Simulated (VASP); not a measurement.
# LaAgSb2: structure and properties in VASP, part 7 of 7

How well does r2SCAN reproduce what experiment finds for LaAgSb2? The cell is relaxed first, and properties follow on it. The start is a computed cell from the Materials Project.

VASP 6.6.1; r2SCAN; plane waves and PAW (La, Ag, Sb).

Still holding for the runs below: The k-mesh is coarse for a metal.

So far. Step 13 (Volume scan with r2SCAN (run 7)): The pressure falls from -2.46 to -3.59 GPa. The parabola predicted -3.47 GPa, +0.12 GPa off. Step 15 (Fit for r2SCAN): The fitted volume lies +0.11 % from the relaxed one. At a finite cutoff and mesh the minimum of the energy and the zero of the stress don't quite coincide, and the relaxation stops at a threshold. The relaxed cell has a = 4.412, c = 11.043 Å (conventional setting).

### Step 16. Relaxing the atoms (r2SCAN), changed input

This step: r2SCAN; plane waves and PAW (La, Ag, Sb) (VASP 6.6.1).

With the cell held (ISIF = 2), the atoms move to where the forces vanish. Some settings are moved from the usual, to see what they do.

INCAR reads:

```
SYSTEM = LaAgSb2
PREC = Accurate
ENCUT = 400
EDIFF = 1E-06
NELM = 100
ISMEAR = -1
SIGMA = 0.1
LREAL = .FALSE.
ALGO = Fast
METAGGA = R2SCAN
LASPH = .TRUE.
NBANDS = 40
LORBIT = 11
LWAVE = .FALSE.
LCHARG = .FALSE.
KPAR = 4
IBRION = 2
NSW = 60
ISIF = 2
EDIFFG = 0.001
```

POSCAR reads:

```
LaAgSb2
1.0
    4.4118369873      0.0000000000      0.0000000000
    0.0000000000      4.4118369873      0.0000000000
    0.0000000000      0.0000000000     11.0432034876
La Ag Sb
2 2 4
Direct
    0.0000000000      0.5000000000      0.2623327903
    0.5000000000      0.0000000000      0.7376672097
    0.0000000000      0.0000000000      0.0000000000
    0.5000000000      0.5000000000      0.0000000000
    0.0000000000      0.5000000000      0.8325542166
    0.5000000000      0.0000000000      0.1674457834
    0.0000000000      0.0000000000      0.5000000000
    0.5000000000      0.5000000000      0.5000000000
```

KPOINTS reads:

```
Automatic mesh
0
Gamma
5 5 2
0 0 0
```

Potentials, in the order of the species: La, Ag and Sb (PBE family, release 64).

Started as:

```
> mpirun -np 4 vasp_std
```

What it wrote:

```text
[... set-up lines as in an earlier step ...]
 entering main loop
       N       E                     dE             d eps       ncg     rms          rms(c)
DAV:   1     0.405349769065E+03    0.40535E+03   -0.20375E+04   960   0.159E+03
DAV:   2    -0.838572738383E+02   -0.48921E+03   -0.45397E+03  1160   0.333E+02
DAV:   3    -0.203127975563E+03   -0.11927E+03   -0.11434E+03  1336   0.171E+02
DAV:   4    -0.225988966322E+03   -0.22861E+02   -0.21167E+02  1872   0.700E+01
DAV:   5    -0.227986308939E+03   -0.19973E+01   -0.19547E+01  1656   0.215E+01    0.110E+01
RMM:   6    -0.211655679300E+03    0.16331E+02   -0.35033E+01  1402   0.330E+01    0.106E+01
RMM:   7    -0.211850891940E+03   -0.19521E+00   -0.38608E+00  1501   0.744E+00    0.628E+00
RMM:   8    -0.211747126314E+03    0.10377E+00   -0.10654E+00  1404   0.619E+00    0.183E+00
RMM:   9    -0.211795839784E+03   -0.48713E-01   -0.34039E-01  1531   0.257E+00    0.955E-01
RMM:  10    -0.211793476665E+03    0.23631E-02   -0.29136E-01  1495   0.288E+00    0.520E-01
RMM:  11    -0.211795197108E+03   -0.17204E-02   -0.73573E-02  1619   0.118E+00    0.133E-01
RMM:  12    -0.211800854383E+03   -0.56573E-02   -0.59899E-02  1694   0.736E-01    0.185E-01
RMM:  13    -0.211803024146E+03   -0.21698E-02   -0.24193E-02  1727   0.583E-01    0.651E-02
RMM:  14    -0.211804888867E+03   -0.18647E-02   -0.20298E-02  1704   0.475E-01    0.110E-01
RMM:  15    -0.211806279579E+03   -0.13907E-02   -0.13249E-02  1704   0.395E-01    0.153E-02
RMM:  16    -0.211808901980E+03   -0.26224E-02   -0.25113E-02  1638   0.678E-01    0.918E-02
RMM:  17    -0.211807976018E+03    0.92596E-03   -0.10192E-02  1588   0.538E-01    0.610E-02
RMM:  18    -0.211808604167E+03   -0.62815E-03   -0.68593E-03  1712   0.251E-01    0.668E-02
RMM:  19    -0.211808918162E+03   -0.31399E-03   -0.32533E-03  1707   0.196E-01    0.670E-02
RMM:  20    -0.211809247693E+03   -0.32953E-03   -0.35651E-03  1697   0.167E-01    0.724E-02
RMM:  21    -0.211809432427E+03   -0.18473E-03   -0.19697E-03  1690   0.146E-01    0.767E-02
RMM:  22    -0.211809621018E+03   -0.18859E-03   -0.20398E-03  1687   0.130E-01    0.843E-02
RMM:  23    -0.211809726922E+03   -0.10590E-03   -0.12754E-03  1704   0.121E-01    0.913E-02
RMM:  24    -0.211809824438E+03   -0.97516E-04   -0.11834E-03  1599   0.102E-01    0.904E-02
RMM:  25    -0.211809890641E+03   -0.66203E-04   -0.78817E-04  1553   0.885E-02    0.924E-02
RMM:  26    -0.211809968220E+03   -0.77579E-04   -0.72045E-04  1509   0.779E-02    0.956E-02
RMM:  27    -0.211809976217E+03   -0.79974E-05   -0.51775E-04  1540   0.777E-02    0.936E-02
RMM:  28    -0.211810011024E+03   -0.34807E-04   -0.45468E-04  1465   0.663E-02    0.957E-02
RMM:  29    -0.211810037531E+03   -0.26507E-04   -0.31087E-04  1380   0.577E-02    0.973E-02
RMM:  30    -0.211810064454E+03   -0.26923E-04   -0.28047E-04  1342   0.506E-02    0.987E-02
[...]
RMM:  52    -0.211810128712E+03   -0.64551E-03   -0.79447E-03  1593   0.294E-01    0.100E-01
RMM:  53    -0.211810440736E+03   -0.31202E-03   -0.19490E-03  1689   0.164E-01    0.868E-02
RMM:  54    -0.211810505333E+03   -0.64597E-04   -0.80671E-04  1448   0.972E-02    0.751E-02
RMM:  55    -0.211810500650E+03    0.46834E-05   -0.37300E-04  1626   0.767E-02    0.662E-02
RMM:  56    -0.211810531212E+03   -0.30562E-04   -0.24361E-04  1595   0.629E-02    0.516E-02
RMM:  57    -0.211810547191E+03   -0.15979E-04   -0.16458E-04  1396   0.463E-02    0.469E-02
RMM:  58    -0.211810569863E+03   -0.22673E-04   -0.96939E-05  1297   0.404E-02    0.417E-02
RMM:  59    -0.211810574420E+03   -0.45561E-05   -0.10809E-04  1526   0.403E-02    0.365E-02
RMM:  60    -0.211810590981E+03   -0.16562E-04   -0.65578E-05  1403   0.387E-02    0.321E-02
RMM:  61    -0.211810604874E+03   -0.13893E-04   -0.73750E-05  1601   0.550E-02    0.238E-02
RMM:  62    -0.211810623610E+03   -0.18735E-04   -0.42373E-05  1343   0.325E-02    0.201E-02
RMM:  63    -0.211810629841E+03   -0.62309E-05   -0.24239E-05  1164   0.274E-02    0.202E-02
WARNING in EDDRMM: call to ZHEGV failed, returncode =   6  3     13
RMM:  64    -0.211810631103E+03   -0.12620E-05   -0.11559E-05   998   0.182E-02    0.209E-02
RMM:  65    -0.211810629621E+03    0.14815E-05   -0.87773E-06   923   0.194E-02    0.201E-02
RMM:  66    -0.211810632080E+03   -0.24593E-05   -0.63567E-06   884   0.168E-02    0.199E-02
RMM:  67    -0.211810620949E+03    0.11132E-04   -0.25672E-05  1248   0.296E-02    0.169E-02
RMM:  68    -0.211810618108E+03    0.28410E-05   -0.40345E-05  1550   0.335E-02    0.117E-02
RMM:  69    -0.211810618663E+03   -0.55569E-06   -0.91477E-06   962   0.166E-02
   1 F= -.21181062E+03 E0= -.21176810E+03  d E =-.211811E+03
 curvature:   0.00 expect dE= 0.000E+00 dE for cont linesearch  0.000E+00
 trial: gam= 0.00000 g(F)=  0.286E-03 g(S)=  0.000E+00 ort = 0.000E+00 (trialstep = 0.100E+01)
 search vector abs. value=  0.286E-03
 bond charge predicted
       N       E                     dE             d eps       ncg     rms          rms(c)
DAV:   1    -0.211810392793E+03    0.22531E-03   -0.26826E-02  1560   0.722E-01    0.528E-02
RMM:   2    -0.211810799879E+03   -0.40709E-03   -0.24679E-03  1295   0.361E-01    0.156E-02
RMM:   3    -0.211810851186E+03   -0.51307E-04   -0.49713E-04  1339   0.920E-02    0.170E-02
RMM:   4    -0.211810859483E+03   -0.82972E-05   -0.95287E-05  1252   0.456E-02    0.155E-02
RMM:   5    -0.211810861821E+03   -0.23387E-05   -0.48713E-05  1108   0.392E-02    0.441E-03
RMM:   6    -0.211810862805E+03   -0.98384E-06   -0.16127E-05   939   0.199E-02    0.448E-03
RMM:   7    -0.211810862708E+03    0.97682E-07   -0.14559E-05   824   0.194E-02    0.133E-03
RMM:   8    -0.211810863211E+03   -0.50353E-06   -0.56203E-06   702   0.147E-02
   2 F= -.21181086E+03 E0= -.21176815E+03  d E =-.244548E-03
 trial-energy change:   -0.000245  1 .order   -0.000218   -0.000286   -0.000150
 step:   1.4151(harm=  2.1059)  dis= 0.00345  next Energy=  -211.810896 (dE=-0.278E-03)
 bond charge predicted
       N       E                     dE             d eps       ncg     rms          rms(c)
DAV:   1    -0.211810859368E+03    0.33396E-05   -0.46737E-03  1520   0.300E-01    0.218E-02
RMM:   2    -0.211810927073E+03   -0.67705E-04   -0.39211E-04  1199   0.141E-01    0.691E-03
RMM:   3    -0.211810941633E+03   -0.14560E-04   -0.13766E-04  1137   0.542E-02    0.777E-03
RMM:   4    -0.211810943669E+03   -0.20361E-05   -0.21809E-05   950   0.271E-02    0.794E-03
RMM:   5    -0.211810944745E+03   -0.10766E-05   -0.78788E-06   755   0.161E-02    0.955E-03
RMM:   6    -0.211810945383E+03   -0.63728E-06   -0.17463E-05   901   0.235E-02    0.416E-03
RMM:   7    -0.211810945516E+03   -0.13385E-06   -0.32762E-06   693   0.132E-02
   3 F= -.21181095E+03 E0= -.21176816E+03  d E =-.326853E-03
 curvature:  -0.64 expect dE=-0.836E-04 dE for cont linesearch -0.825E-04
 trial: gam=-0.21483 g(F)=  0.130E-03 g(S)=  0.000E+00 ort = 0.192E-03 (trialstep = 0.108E+01)
 search vector abs. value=  0.611E-04
 reached required accuracy - stopping structural energy minimisation
```

Wall time 9.5 min (4 MPI ranks of Intel Xeon Platinum 8488C (Sapphire Rapids), shared host); peak memory 1.3 GiB; 37 min of CPU time.

From OUTCAR (step 16):

```text
   NELECT =      64.0000    total number of electrons

 E-fermi :   7.8669

 k-point     1 :       0.0000    0.0000    0.0000
  band No.  band energies     occupation
    ...
     26       4.8198      2.00000
     27       6.5930      1.99999
     28       6.5930      1.99999
     29       6.8901      1.99989
     30       7.1348      1.99868
     31       8.2015      0.06805
     32       8.2015      0.06805
     33       8.4623      0.00517
     34       9.5423      0.00000
     35       9.9845      0.00000
    ...

  Total        0.1840034      0.1840034     -0.2708699      0.0000000      0.0000000      0.0000000
  in kB        1.3715209      1.3715209     -2.0190047      0.0000000      0.0000000      0.0000000
  external PRESSURE =       0.2413457 kB  Pullay stress =       0.0000000 kB

 POSITION                                       TOTAL-FORCE (eV/Angst)
 -----------------------------------------------------------------------------------
      0.00000      2.20592      2.90044        -0.000000      0.000000      0.035459
      2.20592      0.00000      8.14276         0.000000      0.000000     -0.035459
      0.00000      0.00000      0.00000         0.000000      0.000000      0.000000
      2.20592      2.20592      0.00000         0.000000     -0.000000      0.000000
      0.00000      2.20592      9.19545         0.000000      0.000000      0.009624
      2.20592      0.00000      1.84776         0.000000      0.000000     -0.009624
      0.00000      0.00000      5.52160         0.000000      0.000000      0.000000
      2.20592      2.20592      5.52160         0.000000      0.000000      0.000000
 -----------------------------------------------------------------------------------
    total drift:                                0.000000      0.000000     -0.000000

  FREE ENERGIE OF THE ION-ELECTRON SYSTEM (eV)
  ---------------------------------------------------
  free  energy   TOTEN  =      -211.8109455165 eV

  energy  without entropy=     -211.7253810823  energy(sigma->0) =     -211.76816330

[... 10 parts as in an earlier step ...]

[... 8 further parts left out ...]
```

ALGO acts on the way to self-consistency or on speed; a fully converged result doesn't depend on them, though slow mixing can meet EDIFF with the stress still off.

Hardly anything moved in the relaxation; the energy changed by under 0.2 meV an atom.

Numbers from this step:

```yaml
free_energy_toten: -211.8109 eV
energy_at_zero_smearing: -211.7682 eV
fermi_energy: 7.867 eV
pressure: 0.02413 GPa
scf_cycles_over_all_ionic_steps: 84
```

It ends with a largest force of 0.035 eV/Å.

### Step 17. What came out

```
relaxed volume                            : 26.87 Å³/atom
relaxed conventional cell a, b, c         : 4.412, 4.412, 11.043 Å
space group after relaxing, within 0.02 Å : P4/nmm (No. 129)
band gap                                  : none, a metal
DOS at the Fermi level                    : 1.60 states/eV/cell
highest zone-centre mode                  : 150 cm⁻¹
imaginary zone-centre modes               : 2, down to 62i cm⁻¹
bulk modulus from the fit                 : 68.3 GPa
volume from the fit                       : 26.9 Å³/atom
```

With r2SCAN, LaAgSb2 relaxes to 26.87 Å³/atom in space group P4/nmm (held by the symmetry of the run), comes out as a metal and has a bulk modulus of 68.3 GPa at fixed shape and positions, an upper bound. Band structure (r2SCAN): Of the bands kept, 4 cross the Fermi level on this path. Zone-centre phonons (r2SCAN): The highest mode in this list at Γ, 149.6 cm⁻¹, has its largest share on Sb (64 % of the kinetic energy). 2 modes are imaginary, down to 62.2i cm⁻¹: the energy falls along them. The scan held shape and positions, so its modulus is an upper bound, and a miss against the measured one is not the functional's alone. Spin-orbit coupling is left out, and with elements this heavy it would split and shift bands near the Fermi level. The k-sampling is coarse for a metal, so the Fermi level, pressures and the shape of the cell carry errors. On so coarse a mesh, imaginary modes of a metal may be numerical noise or a true instability. No search among competing phases was made, and a listed structure need not be the one stable at ambient conditions. All values are for a static lattice at zero temperature.

Calculation against experiment:

```
                                        quantity  measured           r2SCAN  Birch-Murnaghan fit, r2SCAN
                          lattice constant a (Å)    4.3941   4.412 (+0.4 %)                            -
                          lattice constant c (Å)    10.868  11.043 (+1.6 %)                            -
                              bulk modulus (GPa)      67.5                -                  68 (+1.1 %)
                    Raman mode, P3, Eg(3) (cm⁻¹)        99      92 (-6.7 %)                            -
Raman mode, P5, A1g(1), out-of-phase La … (cm⁻¹)       127     123 (-3.2 %)                            -
```

Measured values from arxiv:2102.04612 (2021) and arxiv:2008.13248 (2020).

Verdict: The lattice constant a is off by +0.4 %: good agreement. The lattice constant c is off by +1.6 %: fair agreement. The bulk modulus is off by +1.1 %: good agreement. The Raman mode is off by -6.7 %: fair agreement. The Raman mode is off by -3.2 %: fair agreement. The grades are ours: good and fair within 0.7 and 1.5 % for the lattice constant a, 0.8 and 2 % for the lattice constant c, 5 and 12 % for the bulk modulus and 3 and 7 % for the Raman mode. 1 further measured lines are left out: they lack a usable label, or no computed mode of their label or degeneracy could be paired (by label, or within 15 % without labels). Zero-point motion and thermal expansion (measured at up to 300 K) are not in the computed lattice constants, bulk modulus and Raman mode. As a rule both would widen the computed cell, so the excess over experiment is if anything larger than shown.

[Lines on the potential files, build, host, timing and source positions are cut from VASP's logs without a mark.]

[Logs are printed without paths, hosts, clocks, repeated set-up lines and the standing remarks that a program may print on its own settings, such as how far it seeks lower states.]

[Hosts, paths, dates, database ids (printed as entryN), source tags and the programs' standing remarks are cut or masked in the printed files.]

[A measured line is paired with the nearest computed mode of its activity, which favours agreement.]

[In band tables of VASP the shares of atoms and orbitals are scaled to a sum of 1 inside the atoms' spheres.]
